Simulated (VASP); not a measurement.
Input of a VASP 6.6.1 run:

INCAR

```
PREC = Accurate
ENCUT = 600
EDIFF = 1E-6
ISMEAR = 0
SIGMA = 0.1
LREAL = Auto
LASPH = T
NELM = 100
ALGO = Normal
ISIF = 3
LWAVE = F
LCHARG = F
GGA = PE
IBRION = 2
NSW = 60
EDIFFG = -0.04
```

File KPOINTS:

```
regular mesh
0
Gamma
  6 6 1
```

Contents of POSCAR:

```
Mg4AlB10
1.0
    3.0507354700      0.0000000000      0.0000000000
   -1.5253677400      2.6420142700      0.0000000000
    0.0000000000      0.0000000000     17.2638034800
Mg Al B
4 1 10
Direct
    0.0000000000      0.0000000000      0.8044901500
    0.0000000000      0.0000000000      0.6017175300
    0.0000000000      0.0000000000      0.3982824700
    0.0000000000      0.0000000000      0.1955098800
    0.0000000000      0.0000000000      0.0000000000
    0.3333333400      0.6666666900      0.9092526400
    0.3333333400      0.6666666900      0.7039816400
    0.3333333400      0.6666666900      0.5000000000
    0.3333333400      0.6666666900      0.2960183900
    0.3333333400      0.6666666900      0.0907473500
    0.6666666900      0.3333333400      0.9092526400
    0.6666666900      0.3333333400      0.7039816400
    0.6666666900      0.3333333400      0.5000000000
    0.6666666900      0.3333333400      0.2960183900
    0.6666666900      0.3333333400      0.0907473500
```

Potentials or basis: VASP PAW PBE potentials, release 64 (Mg, Al, B).

Launch:

```bash
$ cat potpaw_PBE.64/Mg/POTCAR potpaw_PBE.64/Al/POTCAR potpaw_PBE.64/B/POTCAR > POTCAR
$ mpirun -np 1 vasp_std > vasp.out
```

(1) Estimate the relaxed volume.

(2) What does it give for the space group after relaxing (to 0.05 Å)?

Results:

(1) 9.31 Å³/atom.

(2) P6/mmm (No. 191).

Caveat: the k mesh is coarse (spacing up to 0.40 Å⁻¹), so the values aren't converged.

The PBE cell relaxation behind this (15 atoms in its input) took 4.3 min (wall time) on one MPI rank of Intel Xeon Platinum 8259CL (Skylake/Cascade Lake). The host was shared, so the time is rough.
